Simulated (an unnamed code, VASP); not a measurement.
# NaH: VASP beside the unnamed code, part 2 of 2

One calculation is typed for both programs; each brings its own data sets and cutoff. How far apart do they land? The cell is taken from a series of VASP runs on this material, whose earlier steps may have relaxed, scaled or displaced it; both programs get it as it stands.

VASP 6.6.1 and the unnamed code.

So far. Step 4 (Differences): The walks stopped with 0.01 GPa left in the unnamed code and -0.07 GPa in VASP; each walk ends within a tolerance, so the volume difference is uncertain by about these residues over the bulk modulus, most in soft cells.

**5. VASP: relaxation of cell and atoms, HSE06**

Level of this step: HSE06; plane waves and PAW (Na_pv, H) (VASP).

The relaxed volume is the usual yardstick between codes: its relative difference is about their pressure difference at one cell divided by the bulk modulus. The cell compared in this pair holds 27.63 Å³, against 25.67 Å³ for the pair before.

The run reads the wave functions of an earlier VASP run, which isn't shown here.

File INCAR:

```
SYSTEM = NaH
PREC = Accurate
ENCUT = 450
EDIFF = 1E-06
NELM = 100
ISMEAR = 0
SIGMA = 0.03
LREAL = .FALSE.
ALGO = Normal
LHFCALC = .TRUE.
AEXX = 0.25
GGA = PE
HFSCREEN = 0.2
LASPH = .TRUE.
NBANDS = 10
PRECFOCK = Fast
LORBIT = 11
LWAVE = .FALSE.
LCHARG = .FALSE.
KPAR = 4
IBRION = 2
NSW = 50
ISIF = 3
EDIFFG = -0.006
```

File POSCAR:

```
NaH
1.0
    0.0000000000      2.3994891326      2.3994891326
    2.3994891326      0.0000000000      2.3994891326
    2.3994891326      2.3994891326      0.0000000000
Na H
1 1
Direct
    0.0000000000      0.0000000000      0.0000000000
    0.5000000000      0.5000000000      0.5000000000
```

File KPOINTS:

```
Automatic mesh
0
Gamma
5 5 5
0 0 0
```

The projector-augmented-wave data sets are Na_pv and H (PBE family, release 64).

Run with:

```console
mpirun -np 4 vasp_std
```

Numbers of over 12 decimals in the logs are rounded to 6 here.

Output:

```text
[banner, memory and clock lines left out]
running    4 mpi-ranks, on    1 nodes
[...]
LDA part: xc-table for (Slater+PW92), standard interpolation
 found WAVECAR, reading the header
 POSCAR, INCAR and KPOINTS ok, starting setup
[...]
reading WAVECAR
 the WAVECAR file was read successfully
 initial charge from wavefunction
 entering main loop
       N       E                     dE             d eps       ncg     rms          rms(c)
DAV:   1    -0.577684971493E+01   -0.57768E+01   -0.28644E-01   246   0.505E+00    0.375E-01
DAV:   2    -0.577552955698E+01    0.13202E-02   -0.49636E-03   210   0.107E+00    0.231E-01
DAV:   3    -0.577382925709E+01    0.17003E-02   -0.17711E-03   222   0.631E-01    0.113E-01
DAV:   4    -0.577352681355E+01    0.30244E-03   -0.71229E-04   218   0.282E-01    0.513E-02
[...]
DAV:   8    -0.577352554265E+01   -0.28823E-05   -0.11654E-06   198   0.816E-03    0.631E-03
DAV:   9    -0.577352685154E+01   -0.13089E-05   -0.33474E-07   122   0.407E-03    0.413E-03
DAV:  10    -0.577352743482E+01   -0.58328E-06   -0.14826E-07   108   0.261E-03
   1 F= -.57735274E+01 E0= -.57735274E+01  d E =-.577353E+01
[...]
N       E                     dE             d eps       ncg     rms          rms(c)
DAV:   1    -0.577360245673E+01   -0.75605E-04   -0.20432E-03   216   0.830E-01    0.552E-02
DAV:   2    -0.577356871478E+01    0.33742E-04   -0.10217E-05   242   0.620E-02    0.317E-02
DAV:   3    -0.577355352977E+01    0.15185E-04   -0.12069E-05   204   0.633E-02    0.167E-02
DAV:   4    -0.577354942760E+01    0.41022E-05   -0.22498E-06   154   0.262E-02    0.911E-03
DAV:   5    -0.577354808243E+01    0.13452E-05   -0.31286E-07   106   0.926E-03    0.517E-03
DAV:   6    -0.577354760296E+01    0.47947E-06   -0.58171E-08   100   0.347E-03
   2 F= -.57735476E+01 E0= -.57735476E+01  d E =-.201681E-04
 trial-energy change:   -0.000020  1 .order   -0.000016   -0.000025   -0.000008
 step:   1.4340(harm=  1.4340)  dis= 0.00000  next Energy=    -5.773545 (dE=-0.179E-04)
 reached required accuracy - stopping structural energy minimisation
```

Hardware: 4 MPI ranks of Intel Xeon 6975P-C (Granite Rapids), shared host.

OUTCAR, selected parts (step 5):

```text
  Total       -0.0056263     -0.0056263     -0.0056263     -0.0000000      0.0000000     -0.0000000
  in kB       -0.3266875     -0.3266875     -0.3266875     -0.0000000      0.0000000     -0.0000000
  external PRESSURE =      -0.3266875 kB  Pullay stress =       0.0000000 kB

 POSITION                                       TOTAL-FORCE (eV/Angst)
 -----------------------------------------------------------------------------------
     -0.00000      2.39841      2.39841         0.000000      0.000000     -0.000000
      2.39841      2.39841      2.39841        -0.000000     -0.000000      0.000000
 -----------------------------------------------------------------------------------
    total drift:                               -0.000000      0.000000     -0.000000

  FREE ENERGIE OF THE ION-ELECTRON SYSTEM (eV)
  ---------------------------------------------------
  free  energy   TOTEN  =        -5.7735476030 eV

  energy  without entropy=       -5.7735476030  energy(sigma->0) =       -5.77354760

[... 1 part as in an earlier step ...]

[... 3 further parts left out ...]
[key lines of the parts left out:]
E-fermi :  -1.6226
```

**6. The unnamed code: relaxation of cell and atoms, HSE06**

The same cell, functional, mesh and smearing now go to the unnamed code, which takes its cutoff from its data sets.

The cell is taken from a series of VASP runs on this material, whose earlier steps may have relaxed, scaled or displaced it; both programs get it as it stands.

File input.yaml:

```yaml
crystal:
  lattice:
    - [0.0, 2.3994891326, 2.3994891326]
    - [2.3994891326, 0.0, 2.3994891326]
    - [2.3994891326, 2.3994891326, 0.0]
  atoms:
    - { symbol: Na, position: [0.0, 0.0, 0.0] }
    - { symbol: H, position: [0.5, 0.5, 0.5] }
hamiltonian:
  xc: { exchange: pbe, correlation: pbe, exx: { coeff: 0.25, omega: 0.2 } }
  pseudopotentials: { kind: paw }
kpoints:
  mp_grid: { grid: [5, 5, 5] }
scf:
  occupations: { method: gaussian, width: 0.03 }
relax:
  f_tol: 0.01
  max_steps: 60
  cell: { stress_tol: 0.05 }
output:
  forces: true
  stress: true
  write_density: true
  write_potential: true
  elf: true
  volumetric_format: npy
```

Run with:

```console
dft run input.yaml --threads 4 --pin off --max-ram 9216MiB --backend cpu --events-out ev --progress --plain --runs-dir out
```

Output:

```text
[...]
Crystal: 2 atoms, lattice volume = 27.630 Å³
Basis set: ecut = 420 eV, 537 PW (Γ), exchange–correlation on 48×48×48 points (8 copies of the dense FFT grid, shifted against one another)
Bands: 9, of which v1, the nominal top of the filled ones, is band 5 counted from 1 (4 counted from 0)
Symmetry: 48 space group operations
[...]
k-points: 10 of 125
[...]
guard bands above this table: 2 of the run's 9 bands. The solve was not asked for them (output.publish_guard_bands: true or output.eigenvalues: true publishes all)
--- Relaxed structure (2 steps of the walk, 2 accepted, 1 SCFs on fresh bases) ---
[...]
cell:  # Å, volume = 27.7290 Å³
    - [0, 2.402341, 2.402341]
    - [2.402341, 0, 2.402341]
    - [2.402341, 2.402341, 0]
  atoms:
    - { symbol: Na, position: [0, 0, 0] }
    - { symbol: H, position: [0.5, 0.5, 0.5] }
[key lines of the parts left out:]
Free energy (F): -1502.903947 eV
Fermi energy:    2.923009 eV
P = ⅓ Tr σ = 0.0094 GPa (0.094 kbar)
```

Elapsed: 6.9 s, on 4 threads of Intel Xeon Platinum 8488C (Sapphire Rapids), shared host; peak memory 0.55 GiB.

**7. Side by side**

What differs besides the data sets and the points named for the pairs above, as far as they apply: exact exchange at q = 0 is treated differently, which shows on coarse meshes; VASP keeps PBE cores, the unnamed code makes them for the functional; VASP takes a coarser grid for exact exchange (PRECFOCK = Fast). Total energies have different zeros and are not compared.

Compared:

| quantity | unnamed code | VASP | difference |
| --- | --- | --- | --- |
| volume (Å³) | 27.73 | 27.59 | +0.49 % |
| edge a after relaxation, in the typed setting (Å) | 3.397 | 3.392 | +0.16 % |

The walks stopped with 0.01 GPa left in the unnamed code and -0.03 GPa in VASP; each walk ends within a tolerance, so the volume difference is uncertain by about these residues over the bulk modulus, most in soft cells.

**8. What came out**

```yaml
difference_in_volume_relaxation_of_cell_and_atoms_lda: 0.62 %
difference_in_volume_relaxation_of_cell_and_atoms_hse06: 0.49 %
```

The difference in volume is 0.62 % (relaxation of cell and atoms, LDA), within the 1.2 % picked in this series as the mark of a large difference, as far as the stopping tolerances let one tell. Such differences can come from data sets, numerical settings and the points named under the comparisons, not from the functional's error against experiment.

[Lines on the potential files, build, host, timing and source positions are cut from VASP's logs without a mark.]

[Logs are printed without paths, hosts, clocks, repeated set-up lines and the standing remarks that a program may print on its own settings, such as how far it seeks lower states.]

[Hosts, paths, dates, database ids (printed as entryN), source tags and the programs' standing remarks are cut or masked in the printed files.]
